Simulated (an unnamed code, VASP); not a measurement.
# TiRh: VASP beside the unnamed code, part 2 of 2

Wanted: the spread between two codes on one cell, functional and k mesh. The cell is taken from a series of runs on this material, whose earlier steps may have relaxed, scaled, displaced or heated it; both programs get it as it stands.

VASP 6.6.1 and the unnamed code.

So far: Starting point; the unnamed code: zone-centre phonons, PBEsol.

### Step 3. VASP: zone-centre phonons, PBEsol

Level of this step: PBEsol; plane waves and PAW (Ti_sv, Rh_pv) (VASP).

The same cell, functional, mesh and smearing now go to VASP, with its own data sets.

Lines of VASP's logs that name or quote its potential files are left out.

Contents of INCAR:

```
SYSTEM = TiRh
PREC = Accurate
ENCUT = 500
EDIFF = 1E-08
NELM = 120
ISMEAR = -1
SIGMA = 0.1
LREAL = .FALSE.
ALGO = Normal
GGA = PS
NBANDS = 19
LASPH = .TRUE.
LORBIT = 11
LWAVE = .FALSE.
LCHARG = .FALSE.
ISIF = 2
IBRION = 8
GGA_COMPAT = .FALSE.
KPAR = 2
```

Contents of POSCAR:

```
TiRh
1.0
    2.9228186781      0.0000000000      0.0000000000
    0.0000000000      2.9228186781      0.0000000000
    0.0000000000      0.0000000000      3.3773536480
Ti Rh
1 1
Direct
    0.5000000000      0.5000000000      0.5000000000
    0.0000000000      0.0000000000      0.0000000000
```

Contents of KPOINTS:

```
Automatic mesh
0
Gamma
16 16 16
0 0 0
```

Potentials, in the order of the species: Ti_sv and Rh_pv (PBE family, release 64).

The run is started by

```sh
mpirun -np 2 vasp_std
```

Numbers of over 12 decimals in the logs are rounded to 6 here.

Log:

```text
[banner, memory and clock lines left out]
running    2 mpi-ranks, on    1 nodes
 distrk:  each k-point on    1 cores,    2 groups
 distr:  one band on    1 cores,    1 groups

 POSCAR found type information on POSCAR TiRh
 POSCAR found :  2 types and       2 ions
|                                                                             |
|               ----> ADVICE to this user running VASP <----                  |
|                                                                             |
|     You enforced a specific xc type in the INCAR file but a different       |
|     [... a line on the potential file left out ...]
|     I HOPE YOU KNOW WHAT YOU ARE DOING!                                     |
|                                                                             |

 LDA part: xc-table for (Slater+PW92), standard interpolation
 POSCAR, INCAR and KPOINTS ok, starting setup
 FFT: planning ... GRIDC
 FFT: planning ... GRID_SOFT
 FFT: planning ... GRID
 WAVECAR not read
 entering main loop
       N       E                     dE             d eps       ncg     rms          rms(c)
DAV:   1     0.293865909673E+03    0.29387E+03   -0.14832E+04 15446   0.165E+03
DAV:   2    -0.568179451719E+00   -0.29443E+03   -0.28732E+03 15911   0.487E+02
DAV:   3    -0.195808325681E+02   -0.19013E+02   -0.18676E+02 26052   0.114E+02
DAV:   4    -0.202332281672E+02   -0.65240E+00   -0.64985E+00 17554   0.169E+01
DAV:   5    -0.202537774101E+02   -0.20549E-01   -0.20547E-01 20178   0.248E+00    0.132E+01
DAV:   6    -0.187303003206E+02    0.15235E+01   -0.10941E+01 16150   0.317E+01    0.912E+00
DAV:   7    -0.182826207298E+02    0.44768E+00   -0.95638E+00 16616   0.222E+01    0.419E+00
DAV:   8    -0.179991701453E+02    0.28345E+00   -0.11762E+00 18115   0.912E+00    0.132E+00
DAV:   9    -0.180051598467E+02   -0.59897E-02   -0.57238E-02 17911   0.186E+00    0.606E-01
DAV:  10    -0.180044361629E+02    0.72368E-03   -0.14599E-02 17356   0.107E+00    0.108E-01
DAV:  11    -0.180044870949E+02   -0.50932E-04   -0.48299E-04 18702   0.226E-01    0.806E-02
DAV:  12    -0.180044062255E+02    0.80869E-04   -0.35999E-04 16972   0.132E-01    0.206E-02
DAV:  13    -0.180044040450E+02    0.21805E-05   -0.11944E-05 16021   0.385E-02    0.635E-03
DAV:  14    -0.180044038347E+02    0.21031E-06   -0.10061E-06 16340   0.872E-03    0.284E-03
DAV:  15    -0.180044039561E+02   -0.12145E-06   -0.27249E-07 16445   0.449E-03    0.116E-03
DAV:  16    -0.180044039454E+02    0.10763E-07   -0.41208E-08 15695   0.202E-03    0.239E-04
DAV:  17    -0.180044039526E+02   -0.72441E-08   -0.14275E-09  7836   0.347E-04
   1 F= -.18004404E+02 E0= -.17966966E+02  d E =-.748752E-01
 Linear response reoptimize wavefunctions to high precision
DAV:   1    -0.180044039508E+02    0.18017E-08   -0.26631E-10  7890   0.204E-04
DAV:   2    -0.180044039508E+02   -0.16371E-10   -0.45535E-11  7791   0.592E-05
 Linear response DOF=           4
 Linear response progress:
  Degree of freedom:   1/  4
       N       E                     dE             d eps       ncg     rms          rms(c)
RMM:   1    -0.608049732347E+00   -0.60805E+00    0.30994E+01 28442   0.126E+02
RMM:   2    -0.581804224393E+00    0.26246E-01   -0.26079E-01 43842   0.349E+00    0.271E-01
RMM:   3    -0.579431340005E+00    0.23729E-02   -0.21139E-02 48346   0.876E-01    0.131E-01
RMM:   4    -0.580295987195E+00   -0.86465E-03   -0.16698E-02 55870   0.425E-01    0.221E-02
RMM:   5    -0.581569032178E+00   -0.12730E-02   -0.66307E-04 56467   0.121E-01    0.932E-03
RMM:   6    -0.581948017176E+00   -0.37898E-03   -0.19076E-04 56766   0.518E-02    0.785E-03
RMM:   7    -0.582190747091E+00   -0.24273E-03   -0.24322E-05 53540   0.226E-02    0.281E-03
RMM:   8    -0.582374399093E+00   -0.18365E-03   -0.90627E-06 60671   0.110E-02    0.571E-04
RMM:   9    -0.582367618612E+00    0.67805E-05   -0.50572E-06 58991   0.487E-03    0.239E-04
RMM:  10    -0.582375027745E+00   -0.74091E-05   -0.36316E-06 60511   0.263E-03    0.743E-05
RMM:  11    -0.582376859637E+00   -0.18319E-05   -0.25984E-06 61667   0.163E-03    0.404E-05
RMM:  12    -0.582376658858E+00    0.20078E-06   -0.17680E-06 62289   0.112E-03    0.207E-05
RMM:  13    -0.582376765913E+00   -0.10706E-06   -0.13399E-06 63462   0.835E-04    0.241E-05
RMM:  14    -0.582377527944E+00   -0.76203E-06   -0.89105E-07 54286   0.679E-04    0.552E-06
RMM:  15    -0.582378000210E+00   -0.47227E-06   -0.64791E-07 59393   0.553E-04    0.616E-06
RMM:  16    -0.582377892942E+00    0.10727E-06   -0.50102E-07 59213   0.462E-04    0.283E-06
RMM:  17    -0.582377902649E+00   -0.97068E-08   -0.40631E-07 59533   0.395E-04    0.502E-06
RMM:  18    -0.582377900388E+00    0.22610E-08   -0.31376E-07 51649   0.346E-04    0.101E-05
RMM:  19    -0.582377957789E+00   -0.57401E-07   -0.24206E-07 51339   0.309E-04    0.657E-06
RMM:  20    -0.582377950579E+00    0.72095E-08   -0.20197E-07 52986   0.272E-04    0.418E-06
RMM:  21    -0.582377970156E+00   -0.19577E-07   -0.15782E-07 52630   0.239E-04    0.374E-06
RMM:  22    -0.582377975902E+00   -0.57461E-08   -0.12495E-07 43029   0.211E-04    0.521E-06
RMM:  23    -0.582377990841E+00   -0.14939E-07   -0.96747E-08 30465   0.188E-04    0.647E-06
RMM:  24    -0.582377991718E+00   -0.87704E-09   -0.83690E-08 29250   0.169E-04    0.773E-06
 first order change of Fermi-energy  -0.48694E-03
[...]
RMM:   4    -0.653806520599E+00   -0.12879E-02   -0.17114E-02 30869   0.436E-01    0.240E-02
RMM:   5    -0.655011608444E+00   -0.12051E-02   -0.81990E-04 30537   0.129E-01    0.166E-02
RMM:   6    -0.655322907033E+00   -0.31130E-03   -0.21707E-04 29993   0.585E-02    0.105E-02
RMM:   7    -0.655935961103E+00   -0.61305E-03   -0.31722E-05 29138   0.297E-02    0.415E-03
RMM:   8    -0.655919326546E+00    0.16635E-04   -0.13776E-05 30833   0.138E-02    0.299E-03
RMM:   9    -0.656019501409E+00   -0.10017E-03   -0.78571E-06 30144   0.758E-03    0.462E-04
RMM:  10    -0.656029176762E+00   -0.96754E-05   -0.52726E-06 34643   0.385E-03    0.239E-04
RMM:  11    -0.656035710322E+00   -0.65336E-05   -0.46661E-06 31701   0.226E-03    0.447E-05
RMM:  12    -0.656037506357E+00   -0.17960E-05   -0.35377E-06 34452   0.153E-03    0.237E-05
RMM:  13    -0.656037549498E+00   -0.43141E-07   -0.27689E-06 32799   0.114E-03    0.214E-05
RMM:  14    -0.656038037948E+00   -0.48845E-06   -0.24844E-06 32411   0.931E-04    0.137E-05
[...]
RMM:  22    -0.656038947149E+00   -0.22755E-07   -0.75440E-07 22024   0.349E-04    0.160E-05
RMM:  23    -0.656038964992E+00   -0.17843E-07   -0.63584E-07 22922   0.318E-04    0.174E-05
RMM:  24    -0.656038982001E+00   -0.17009E-07   -0.56167E-07 14506   0.290E-04    0.193E-05
RMM:  25    -0.656038997869E+00   -0.15868E-07   -0.49073E-07 20746   0.266E-04    0.205E-05
RMM:  26    -0.656039010660E+00   -0.12791E-07   -0.43337E-07 12269   0.243E-04    0.221E-05
RMM:  27    -0.656039021143E+00   -0.10483E-07   -0.37722E-07 12917   0.224E-04    0.234E-05
RMM:  28    -0.656039030959E+00   -0.98157E-08   -0.33094E-07 11337   0.206E-04    0.247E-05
RMM:  29    -0.656039039261E+00   -0.83028E-08   -0.29242E-07 11165   0.190E-04    0.259E-05
 first order change of Fermi-energy   0.16526E-02
 force on displaced ion       1 direction 3 :  -0.000   0.000  -4.890
 Linear response progress:
  Degree of freedom:   3/  4
       N       E                     dE             d eps       ncg     rms          rms(c)
RMM:   1    -0.379743414536E+00   -0.37974E+00    0.25247E+01 30119   0.683E+01
RMM:   2    -0.511419983998E+00   -0.13168E+00   -0.15579E-01 48450   0.293E+00    0.151E-01
RMM:   3    -0.510691746889E+00    0.72824E-03   -0.13629E-02 54247   0.661E-01    0.775E-02
RMM:   4    -0.510693027109E+00   -0.12802E-05   -0.16848E-03 57942   0.218E-01    0.361E-02
RMM:   5    -0.510656197023E+00    0.36830E-04   -0.34976E-04 58198   0.911E-02    0.105E-02
RMM:   6    -0.510644828733E+00    0.11368E-04   -0.10367E-04 55810   0.362E-02    0.906E-03
RMM:   7    -0.510628887204E+00    0.15942E-04   -0.47133E-05 54393   0.212E-02    0.961E-04
RMM:   8    -0.510627803177E+00    0.10840E-05   -0.27258E-05 64709   0.106E-02    0.659E-04
RMM:   9    -0.510628283236E+00   -0.48006E-06   -0.17842E-05 58801   0.581E-03    0.311E-04
RMM:  10    -0.510629176816E+00   -0.89358E-06   -0.13175E-05 62052   0.404E-03    0.121E-04
RMM:  11    -0.510630552528E+00   -0.13757E-05   -0.11074E-05 60503   0.305E-03    0.644E-05
RMM:  12    -0.510631367842E+00   -0.81531E-06   -0.95484E-06 59788   0.243E-03    0.385E-05
RMM:  13    -0.510632267093E+00   -0.89925E-06   -0.76360E-06 55020   0.204E-03    0.151E-05
RMM:  14    -0.510632186676E+00    0.80416E-07   -0.62829E-06 57729   0.167E-03    0.359E-05
RMM:  15    -0.510632260038E+00   -0.73362E-07   -0.50689E-06 61018   0.141E-03    0.640E-05
RMM:  16    -0.510632499241E+00   -0.23920E-06   -0.42790E-06 53751   0.123E-03    0.632E-05
RMM:  17    -0.510632651735E+00   -0.15249E-06   -0.36416E-06 57543   0.106E-03    0.674E-05
RMM:  18    -0.510632719218E+00   -0.67482E-07   -0.30859E-06 63217   0.915E-04    0.812E-05
RMM:  19    -0.510632853022E+00   -0.13380E-06   -0.25814E-06 54349   0.813E-04    0.836E-05
RMM:  20    -0.510632903577E+00   -0.50555E-07   -0.23003E-06 62419   0.708E-04    0.930E-05
RMM:  21    -0.510632951261E+00   -0.47684E-07   -0.18873E-06 57235   0.628E-04    0.998E-05
RMM:  22    -0.510632987312E+00   -0.36050E-07   -0.16680E-06 51110   0.560E-04    0.107E-04
RMM:  23    -0.510633013463E+00   -0.26151E-07   -0.14523E-06 32372   0.502E-04    0.113E-04
RMM:  24    -0.510633032471E+00   -0.19008E-07   -0.12999E-06 42876   0.453E-04    0.120E-04
 first order change of Fermi-energy   0.49808E-03
 force on displaced ion       2 direction 1 :  -4.289   0.000   0.000
 Linear response progress:
  Degree of freedom:   4/  4
       N       E                     dE             d eps       ncg     rms          rms(c)
RMM:   1    -0.400870998815E+00   -0.40087E+00    0.26064E+01 16811   0.682E+01
RMM:   2    -0.534401803443E+00   -0.13353E+00   -0.16106E-01 27129   0.294E+00    0.145E-01
RMM:   3    -0.533731245301E+00    0.67056E-03   -0.13226E-02 29584   0.654E-01    0.755E-02
RMM:   4    -0.533851078302E+00   -0.11983E-03   -0.16891E-03 30797   0.230E-01    0.339E-02
RMM:   5    -0.533854786675E+00   -0.37084E-05   -0.42293E-04 30690   0.108E-01    0.138E-02
RMM:   6    -0.533845948852E+00    0.88378E-05   -0.11910E-04 31180   0.433E-02    0.850E-03
RMM:   7    -0.533788831222E+00    0.57118E-04   -0.51489E-05 31601   0.230E-02    0.123E-03
RMM:   8    -0.533782701563E+00    0.61297E-05   -0.27752E-05 34758   0.113E-02    0.557E-04
RMM:   9    -0.533780486003E+00    0.22156E-05   -0.13893E-05 33372   0.625E-03    0.233E-04
RMM:  10    -0.533781474671E+00   -0.98867E-06   -0.13032E-05 34074   0.418E-03    0.139E-04
RMM:  11    -0.533783746986E+00   -0.22723E-05   -0.12487E-05 32595   0.313E-03    0.278E-05
RMM:  12    -0.533783840051E+00   -0.93065E-07   -0.10675E-05 35502   0.242E-03    0.387E-05
RMM:  13    -0.533784009949E+00   -0.16990E-06   -0.92125E-06 32851   0.197E-03    0.770E-05
RMM:  14    -0.533784219924E+00   -0.20998E-06   -0.74926E-06 30558   0.169E-03    0.780E-05
RMM:  15    -0.533784421968E+00   -0.20204E-06   -0.61291E-06 31653   0.145E-03    0.837E-05
RMM:  16    -0.533784492881E+00   -0.70913E-07   -0.50593E-06 29604   0.126E-03    0.112E-04
RMM:  17    -0.533784754368E+00   -0.26149E-06   -0.43975E-06 31553   0.113E-03    0.102E-04
RMM:  18    -0.533784978129E+00   -0.22376E-06   -0.36909E-06 33664   0.102E-03    0.887E-05
RMM:  19    -0.533785126568E+00   -0.14844E-06   -0.31376E-06 30498   0.884E-04    0.863E-05
RMM:  20    -0.533785201429E+00   -0.74861E-07   -0.26982E-06 33629   0.773E-04    0.968E-05
 first order change of Fermi-energy  -0.18394E-02
 force on displaced ion       2 direction 3 :   0.000   0.000  -4.899
 Linear response finished
```

From OUTCAR (step 3):

```text
ion  position               nearest neighbor table
   1  0.500  0.500  0.500-   2 2.67   2 2.67   2 2.67   2 2.67   2 2.67   2 2.67   2 2.67   2 2.67

  LATTYP: Found a simple tetragonal cell.
 ALAT       =     2.9228186781
 C/A-ratio  =     1.1555125446

 Subroutine GETGRP returns: Found 16 space group operations
 (whereof 16 operations were pure point group operations)

The static configuration has the point symmetry D_4h.

 Found    405 irreducible k-points:

   k-points           NKPTS =    405   k-points in BZ     NKDIM =    405   number of bands    NBANDS=     19

   dimension x,y,z NGX =    24 NGY =   24 NGZ =   28
   dimension x,y,z NGXF=    48 NGYF=   48 NGZF=   56

   ENCUT  =  500.0 eV  36.75 Ry    6.06 a.u.   5.33  5.33  6.16*2*pi/ulx,y,z

   NELECT =      27.0000    total number of electrons

 k-points in reciprocal lattice and weights: Automatic mesh
   0.00000000  0.00000000  0.00000000       0.000
   0.06250000  0.00000000  0.00000000       0.001
   0.12500000  0.00000000  0.00000000       0.001
   0.18750000  0.00000000  0.00000000       0.001
   0.25000000  0.00000000  0.00000000       0.001
   0.31250000  0.00000000  0.00000000       0.001
   0.37500000  0.00000000  0.00000000       0.001
   0.43750000  0.00000000  0.00000000       0.001
   0.50000000  0.00000000  0.00000000       0.000
[...]
0.50000000  0.43750000  0.50000000       0.001
   0.50000000  0.50000000  0.50000000       0.000

 average (electrostatic) potential at core
       1 -70.0611       2 -71.5379

  Total        0.0418108      0.0418108      0.0268514      0.0000000      0.0000000      0.0000000
  in kB        2.3217667      2.3217667      1.4910653      0.0000000      0.0000000      0.0000000
  external PRESSURE =       2.0448662 kB  Pullay stress =       0.0000000 kB

  energy-cutoff  :      500.00
  volume of cell :       28.85
      direct lattice vectors                 reciprocal lattice vectors
     2.922818678  0.000000000  0.000000000     0.342135490  0.000000000  0.000000000
     0.000000000  2.922818678  0.000000000     0.000000000  0.342135490  0.000000000
     0.000000000  0.000000000  3.377353648     0.000000000  0.000000000  0.296089810

 POSITION                                       TOTAL-FORCE (eV/Angst)
 -----------------------------------------------------------------------------------
      1.46141      1.46141      1.68868         0.000000      0.000000      0.000000
      0.00000      0.00000      0.00000         0.000000      0.000000      0.000000
 -----------------------------------------------------------------------------------
    total drift:                                0.000000      0.000000     -0.000000

 Eigenvectors and eigenvalues of the dynamical matrix
 ----------------------------------------------------

   1 f  =    6.049191 THz    38.008185 2PiTHz  201.779277 cm-1    25.017431 meV
             X         Y         Z           dx          dy          dz
      1.461409  1.461409  1.688677     0.000000   -0.000000    0.825875
      0.000000  0.000000  0.000000     0.000000    0.000000   -0.563853

   2 f  =    5.649525 THz    35.497015 2PiTHz  188.447882 cm-1    23.364549 meV
             X         Y         Z           dx          dy          dz
      1.461409  1.461409  1.688677     0.825128    0.000000    0.000000
      0.000000  0.000000  0.000000    -0.564946    0.000000    0.000000

   3 f  =    5.649525 THz    35.497015 2PiTHz  188.447882 cm-1    23.364549 meV
             X         Y         Z           dx          dy          dz
      1.461409  1.461409  1.688677     0.000000    0.825128    0.000000
      0.000000  0.000000  0.000000     0.000000   -0.564946    0.000000

   4 f/i=    0.002559 THz     0.016081 2PiTHz    0.085373 cm-1     0.010585 meV
             X         Y         Z           dx          dy          dz
      1.461409  1.461409  1.688677     0.000000    0.000000   -0.563853
      0.000000  0.000000  0.000000     0.000000    0.000000   -0.825875

   5 f/i=    0.009872 THz     0.062031 2PiTHz    0.329311 cm-1     0.040829 meV
             X         Y         Z           dx          dy          dz
      1.461409  1.461409  1.688677     0.000000   -0.564946   -0.000000
      0.000000  0.000000  0.000000     0.000000   -0.825128    0.000000

   6 f/i=    0.009872 THz     0.062031 2PiTHz    0.329311 cm-1     0.040829 meV
             X         Y         Z           dx          dy          dz
      1.461409  1.461409  1.688677    -0.564946    0.000000    0.000000
      0.000000  0.000000  0.000000    -0.825128    0.000000    0.000000

 ELASTIC MODULI CONTR FROM IONIC RELAXATION (kBar)
 Direction    XX          YY          ZZ          XY          YZ          ZX
 --------------------------------------------------------------------------------
 XX           0.0000      0.0000      0.0000      0.0000      0.0000      0.0000
 YY           0.0000      0.0000      0.0000      0.0000      0.0000      0.0000
 ZZ           0.0000      0.0000      0.0000      0.0000      0.0000      0.0000
 XY           0.0000      0.0000      0.0000      0.0000      0.0000      0.0000
 YZ           0.0000      0.0000      0.0000      0.0000      0.0000      0.0000
 ZX           0.0000      0.0000      0.0000      0.0000      0.0000      0.0000
 --------------------------------------------------------------------------------
```

### Step 4. Side by side

Known differences besides the potentials themselves: the data sets hold 29 valence electrons in the unnamed code (on its PAW soft_1 files) and 27 in VASP; the cutoff is 420 eV in the unnamed code and 500 eV in VASP; the unnamed code makes its cores anew for this functional, VASP keeps those of its PBE data sets. Total energies have different zeros and are not compared.

Compared:

```csv
quantity,unnamed code,VASP,difference
optical mode 1 to 2 (cm⁻¹),187.1,188.4,-0.72 %
optical mode 3 (cm⁻¹),199.6,201.8,-1.08 %
```

Modes are paired by rising frequency, not by their patterns, so a pair may set unlike modes beside each other; they are those without the splitting of longitudinal modes.

### Step 5. Results

| Item | Value |
| --- | --- |
| r.m.s. difference of the optical zone-centre modes, each program's sorted by frequency (zone-centre phonons, PBEsol) | 1.7 cm⁻¹ |
| difference in optical mode 3 (zone-centre phonons, PBEsol) | -1.1 % |

In words: The r.m.s. difference of the optical zone-centre modes, each program's sorted by frequency is 1.7 cm⁻¹ (zone-centre phonons, PBEsol). The data sets hold unlike numbers of valence electrons (29 in the unnamed code and 27 in VASP), so part of the differences may come from the potentials. Among the rows given in per cent, the largest difference of the zone-centre phonons, PBEsol pair is in optical mode 3, -1.1 %. How closely two codes agree says nothing of how well the functional describes the real material.

[Lines on the potential files, build, host, timing and source positions are cut from VASP's logs without a mark.]

[Logs are printed without paths, hosts, clocks, repeated set-up lines and the standing remarks that a program may print on its own settings, such as how far it seeks lower states.]

[Hosts, paths, dates, database ids (printed as entryN), source tags and the programs' standing remarks are cut or masked in the printed files.]

[VASP runs that did not converge can be left out without a line of their own.]
